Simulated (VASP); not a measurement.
# Nb in VASP: single point with r2SCAN

Aim: the single point of Nb with r2SCAN.

Everything below comes from runs of VASP 6.6.1. Logs are shortened: lines on timing, memory, paths and dates and some standing lists are left out, and cuts for length are marked.

### 1 The cell of the first run

The cell holds a slab with vacuum, 6 atoms: a = 2.991 Å, b = 4.230 Å, c = 23.575 Å, α = 90.00°, β = 90.00°, γ = 135.00°.

### 2 Single point, r2SCAN

POSCAR

```
Nb
1.0
    2.9910616844      0.0000000000      0.0000000000
   -2.9910616844      2.9910616844      0.0000000000
    0.0000000000      0.0000000000     23.5750000000
Nb
6
Direct
    1.0000000000      1.0000000000      0.7227620644
    1.0000000000      0.5000000000      0.6370541160
    1.0000000000      1.0000000000      0.5448568400
    1.0000000000      0.5000000000      0.4551431600
    1.0000000000      1.0000000000      0.3629458840
    1.0000000000      0.5000000000      0.2772379356
```

INCAR.step1

```
SYSTEM = Nb
  PREC = Accurate
  ENCUT = 520
  ISMEAR = -1
  SIGMA = 0.05
  LREAL = .FALSE.
  LASPH = .TRUE.
  NELM = 60
  NBANDS = 48
  GGA = PE
  ALGO = Normal
  EDIFF = 1E-4
  LWAVE = .TRUE.
  LCHARG = .FALSE.
```

INCAR.step2

```
SYSTEM = Nb
  PREC = Accurate
  ENCUT = 520
  EDIFF = 1E-6
  ISMEAR = -1
  SIGMA = 0.05
  LREAL = .FALSE.
  LASPH = .TRUE.
  NELM = 60
  ALGO = Normal
  ISIF = 2
  LWAVE = .FALSE.
  LCHARG = .FALSE.
  METAGGA = R2SCAN
  LMIXTAU = .TRUE.
  NBANDS = 48
  ISTART = 1
```

KPOINTS

```
Automatic mesh
0
G
  18 18 1
  0 0 0
```

Potentials or basis: VASP PAW PBE potentials, release 64 (Nb_sv).

On the command line:

```console
$ cat potpaw_PBE.64/Nb_sv/POTCAR > POTCAR
$ cp INCAR.step1 INCAR
$ mpirun -np 1 vasp_std > vasp.out
$ cp INCAR.step2 INCAR
$ mpirun -np 1 vasp_std > vasp.out
```

OUTCAR:

```text
SYSTEM = Nb
   PREC = Accurate
   ENCUT = 520
   EDIFF = 1E-6
   ISMEAR = -1
   LREAL = .FALSE.
   LASPH = .TRUE.
   NELM = 60
   ISIF = 2
   METAGGA = R2SCAN
   ISTART = 1

 ion  position               nearest neighbor table
   1  0.000  0.000  0.723-   2 2.93   2 2.93   2 2.93   2 2.93
   2  0.000  0.500  0.637-   1 2.93   1 2.93   1 2.93   1 2.93   3 3.03   3 3.03   3 3.03   3 3.03

   3  0.000  0.000  0.545-   4 2.99   4 2.99   4 2.99   4 2.99   2 3.03   2 3.03   2 3.03   2 3.03

   4  0.000  0.500  0.455-   3 2.99   3 2.99   3 2.99   3 2.99   5 3.03   5 3.03   5 3.03   5 3.03

   5  0.000  0.000  0.363-   6 2.93   6 2.93   6 2.93   6 2.93   4 3.03   4 3.03   4 3.03   4 3.03

   6  0.000  0.500  0.277-   5 2.93   5 2.93   5 2.93   5 2.93

  LATTYP: Found a simple tetragonal cell.
 ALAT       =     2.9910616844
 C/A-ratio  =     7.8818167218

  Lattice vectors:

 A1 = (   0.0000000000,   2.9910616844,   0.0000000000)
 A2 = (  -2.9910616844,   0.0000000000,   0.0000000000)
 A3 = (   0.0000000000,   0.0000000000,  23.5750000000)

Analysis of symmetry for initial positions (statically):
=====================================================================
 Subroutine PRICEL returns:
 Original cell was already a primitive cell.

 Routine SETGRP: Setting up the symmetry group for a
 simple tetragonal supercell.

 Subroutine GETGRP returns: Found 16 space group operations
 (whereof  8 operations were pure point group operations)
 out of a pool of 16 trial point group operations.

The static configuration has the point symmetry C_4v.
 The point group associated with its full space group is D_4h.

Analysis of symmetry for dynamics (positions and initial velocities):
=====================================================================
 Subroutine PRICEL returns:
 Original cell was already a primitive cell.

 Routine SETGRP: Setting up the symmetry group for a
 simple tetragonal supercell.

 Subroutine GETGRP returns: Found 16 space group operations
 (whereof  8 operations were pure point group operations)
 out of a pool of 16 trial point group operations.

The dynamic configuration has the point symmetry C_4v.
 The point group associated with its full space group is D_4h.

 Subroutine INISYM returns: Found 16 space group operations
 (whereof  8 operations are pure point group operations),
 and found     1 'primitive' translations

----------------------------------------------------------------------------------------

                                     Primitive cell

  volume of cell :     210.9126

  direct lattice vectors                    reciprocal lattice vectors
     2.991061684  0.000000000  0.000000000     0.334329447  0.334329447  0.000000000
    -2.991061684  2.991061684  0.000000000     0.000000000  0.334329447  0.000000000
     0.000000000  0.000000000 23.575000000     0.000000000  0.000000000  0.042417815

  length of vectors
     2.991061684  4.230000000 23.575000000     0.472813239  0.334329447  0.042417815

  position of ions in fractional coordinates (direct lattice)
     0.000000000  0.000000000  0.722762064
     0.000000000  0.500000000  0.637054116
     0.000000000  0.000000000  0.544856840
     0.000000000  0.500000000  0.455143160
     0.000000000  0.000000000  0.362945884
     0.000000000  0.500000000  0.277237936

  ion indices of the primitive-cell ions
   primitive index   ion index
                 1           1
                 2           2
                 3           3
                 4           4
                 5           5
                 6           6

----------------------------------------------------------------------------------------

 KPOINTS: Automatic mesh

Automatic generation of k-mesh.
 Grid dimensions read from file:
 generate k-points for:   18   18    1

 Generating k-lattice:

  Cartesian coordinates                     Fractional coordinates (reciprocal lattice)
     0.018573858  0.018573858  0.000000000     0.055555556  0.000000000  0.000000000
     0.000000000  0.018573858  0.000000000     0.000000000  0.055555556  0.000000000
     0.000000000  0.000000000  0.042417815     0.000000000  0.000000000  1.000000000

  Length of vectors
     0.026267402  0.018573858  0.042417815

  Shift w.r.t. Gamma in fractional coordinates (k-lattice)
     0.000000000  0.000000000  0.000000000

 Subroutine IBZKPT returns following result:
 ===========================================

 Found     55 irreducible k-points:

 Following reciprocal coordinates:
            Coordinates               Weight
  0.000000  0.000000  0.000000      1.000000
  0.055556  0.000000  0.000000      4.000000
  0.111111  0.000000  0.000000      4.000000
  0.166667  0.000000  0.000000      4.000000
  0.222222  0.000000  0.000000      4.000000
  0.277778  0.000000  0.000000      4.000000
[... 16 lines left out ...]
  0.166667  0.111111  0.000000      8.000000
  0.222222  0.111111  0.000000      8.000000
 [... further k-points ...]
   k-points           NKPTS =     55   k-points in BZ     NKDIM =     55   number of bands    NBANDS=     48
   number of dos      NEDOS =    301   number of ions     NIONS =      6
   total plane-waves  NPLWV = 138240
   dimension x,y,z NGX =    24 NGY =   32 NGZ =  180
   dimension x,y,z NGXF=    48 NGYF=   64 NGZF=  360
   ions per type =               6
   NGX,Y,Z   is equivalent  to a cutoff of  13.34, 12.58, 12.69 a.u.
   NGXF,Y,Z  is equivalent  to a cutoff of  26.68, 25.15, 25.39 a.u.
 SYSTEM =  Nb
   PREC   = accura    normal or accurate (medium, high low for compatibility)
   ISTART =      1    job   : 0-new  1-cont  2-samecut
   ICHARG =      0    charge: 1-file 2-atom 10-const
   ISPIN  =      1    spin polarized calculation?
   LNONCOLLINEAR =      F non collinear calculations
   LSORBIT =      F    spin-orbit coupling
   LASPH  =      T    aspherical Exc in radial PAW
   ENCUT  =  520.0 eV  38.22 Ry    6.18 a.u.   5.56  7.86 43.83*2*pi/ulx,y,z
   NELM   =     60;   NELMIN=  2; NELMDL=  0     # of ELM steps
   EDIFF  = 0.1E-05   stopping-criterion for ELM
   LREAL  =      F    real-space projection
   EDIFFG = 0.1E-04   stopping-criterion for IOM
   NSW    =      0    number of steps for IOM
   IBRION =     -1    ionic relax: 0-MD 1-quasi-New 2-CG
   NFREE  =      0    steps in history (QN), initial steepest desc. (CG)
   ISIF   =      2    stress and relaxation
   ISYM   =      2    0-nonsym 1-usesym 2-fastsym
   POTIM  = 0.5000    time-step for ionic-motion
   TEBEG  =    0.0;   TEEND  =   0.0 temperature during run
   PSTRESS=    0.0 pullay stress
   NELECT =      78.0000    total number of electrons
   NUPDOWN=      -1.0000    fix difference up-down
   EMIN   =  10.00;   EMAX   =-10.00  energy-range for DOS
   EFERMI =   0.00;   METHOD = LEGACY
   ISMEAR =    -1;   SIGMA  =   0.05  broadening in eV -4-tet -1-fermi 0-gaus
   EFERMI_NEDOS =   21; number of points for ismear=-14 and -15
   IALGO  =     38    algorithm
   IMIX   =      4    mixing-type and parameters
     AMIX     =   0.40;   BMIX     =  1.00
     AMIX_MAG =   1.60;   BMIX_MAG =  1.00
  volume/ion in A,a.u.               =      35.15       237.22
  Fermi-wavevector in a.u.,A,eV,Ry     =   1.175093  2.220604 18.787515  1.380843
  Thomas-Fermi vector in A             =   2.311479
   LORBIT       =      0    0 simple, 1 ext, 2 COOP (PROOUT), +10 PAW based schemes
   METAGGA = R2SCAN    functional components
   LHFCALC =     F    Hartree Fock is set to
   AEXX    =    0.0000 exact exchange contribution
   IVDW    =     0    specifies the selected vdW correction
   LEPSILON=     F    determine dielectric tensor
   LRPA    =     F    only Hartree local field effects (RPA)
 non-spin polarized calculation
  energy-cutoff  :      520.00
  volume of cell :      210.91
 maximum number of plane-waves:      5743
 NGX is ok and might be reduce to    24
   NGX = 11   NGY = 15   NGZ = 87

 number of electron      78.0000003 magnetization

 Free energy of the ion-electron system (eV)
  ---------------------------------------------------
  ext. energy  EPLUGINS =         0.00000000
  ---------------------------------------------------
  free energy    TOTEN  =      -144.62166440 eV

  energy without entropy =     -144.55642456  energy(sigma->0) =     -144.58904448

 E-fermi :   4.0188     XC(G=0):  -8.0557

 val. band max:        4.0112383016   @ k =   0.0556   0.1667   0.0000
 cond. band min:       4.0207147321   @ k =   0.1111   0.1667   0.0000
 fundamental gap:      0.0094764305
 Fermi energy:         4.0187644360

 k-point     1 :       0.0000    0.0000    0.0000
  band No.  band energies     occupation
      1     -52.9118      2.00000
      2     -52.9116      2.00000
      3     -52.6392      2.00000
      4     -52.6026      2.00000
      5     -52.5291      2.00000
      6     -52.4307      2.00000
[... 40 lines left out ...]
     47       6.3523      0.00000
     48       6.3693      0.00000

 k-point     2 :       0.0556    0.0000    0.0000
  band No.  band energies     occupation
      1     -52.9063      2.00000
      2     -52.9061      2.00000
      3     -52.6332      2.00000
      4     -52.5989      2.00000
      5     -52.5262      2.00000
      6     -52.4295      2.00000
[... 40 lines left out ...]
     47       6.1213      0.00000
     48       6.1701      0.00000

 k-point     3 :       0.1111    0.0000    0.0000
  band No.  band energies     occupation
      1     -52.8906      2.00000
      2     -52.8905      2.00000
      3     -52.6163      2.00000
      4     -52.5882      2.00000
      5     -52.5176      2.00000
      6     -52.4262      2.00000
[... 1060 lines left out ...]
     47       5.4582      0.00000
     48       5.7235      0.00000

 k-point    24 :       0.2222    0.1111    0.0000
  band No.  band energies     occupation
      1     -52.8115      2.00000
      2     -52.8115      2.00000
      3     -52.5312      2.00000
      4     -52.5278      2.00000
      5     -52.4585      2.00000
      6     -52.4094      2.00000
[... 40 lines left out ...]
     47       5.6872      0.00000
     48       5.8318      0.00000

 [... further k-points ...]

------------------------ aborting loop because EDIFF is reached ----------------------------------------

  FORCE on cell =-STRESS in cart. coord.  units (eV):
  Direction    XX          YY          ZZ          XY          YZ          ZX
  --------------------------------------------------------------------------------------
  -------------------------------------------------------------------------------------
  Total       -7.4836322     -7.4836322     -0.3927031      0.0000000      0.0000000     -0.0000000
  in kB      -56.8487050    -56.8487050     -2.9831321      0.0000000      0.0000000     -0.0000000
  external PRESSURE =     -38.8935141 kB  Pullay stress =       0.0000000 kB

 VOLUME and BASIS-vectors are now :
 -----------------------------------------------------------------------------
  energy-cutoff  :      520.00
  volume of cell :      210.91
      direct lattice vectors                 reciprocal lattice vectors
     2.991061684  0.000000000  0.000000000     0.334329447  0.334329447  0.000000000
    -2.991061684  2.991061684  0.000000000     0.000000000  0.334329447  0.000000000
     0.000000000  0.000000000 23.575000000     0.000000000  0.000000000  0.042417815

 POSITION                                       TOTAL-FORCE (eV/Angst)
 -----------------------------------------------------------------------------------
      0.00000      0.00000     17.03912        -0.000000     -0.000000     -0.003671
     -1.49553      1.49553     15.01855         0.000000      0.000000      0.004580
      0.00000      0.00000     12.84500        -0.000000      0.000000     -0.167310
     -1.49553      1.49553     10.73000        -0.000000     -0.000000      0.167310
      0.00000      0.00000      8.55645        -0.000000     -0.000000     -0.004580
     -1.49553      1.49553      6.53588        -0.000000     -0.000000      0.003671
 -----------------------------------------------------------------------------------
    total drift:                                0.000000     -0.000000      0.000000

  FREE ENERGIE OF THE ION-ELECTRON SYSTEM (eV)
  ---------------------------------------------------
  free  energy   TOTEN  =      -144.6216644045 eV

  energy  without entropy=     -144.5564245606  energy(sigma->0) =     -144.58904448
```

Run time: 61 min. Hardware: 1 thread of Intel Xeon 6975P-C (Granite Rapids), shared host; peak memory 0.64 GiB.

Results:

```yaml
Free_energy: -144.6217 eV
Largest_force: 0.167 eV/Å
Band_gap_on_the_k_mesh: zero (bands 39 and 40 overlap by 1.67 eV)
```

Forces in eV/Å, atoms in the order of the input:
```
Nb   0.000  0.000 -0.004
Nb   0.000  0.000  0.005
Nb   0.000  0.000 -0.167
Nb   0.000  0.000  0.167
Nb   0.000  0.000 -0.005
Nb   0.000  0.000  0.004
```

Levels at points of the mesh, in eV from the Fermi level:
```csv
k point,band 37,band 38,band 39,band 40,band 41,band 42
"(0.00, 0.00, 0.00)",-0.21,-0.18,0.27,0.27,0.62,0.62
"(0.50, 0.00, 0.00)",-0.32,-0.32,1.32,1.32,2.11,2.11
"(0.00, 0.50, 0.00)",-0.24,-0.24,0.05,0.05,0.13,0.13
```

Caveat: the PAW data sets were made with another functional, which shifts forces and pressure a little.
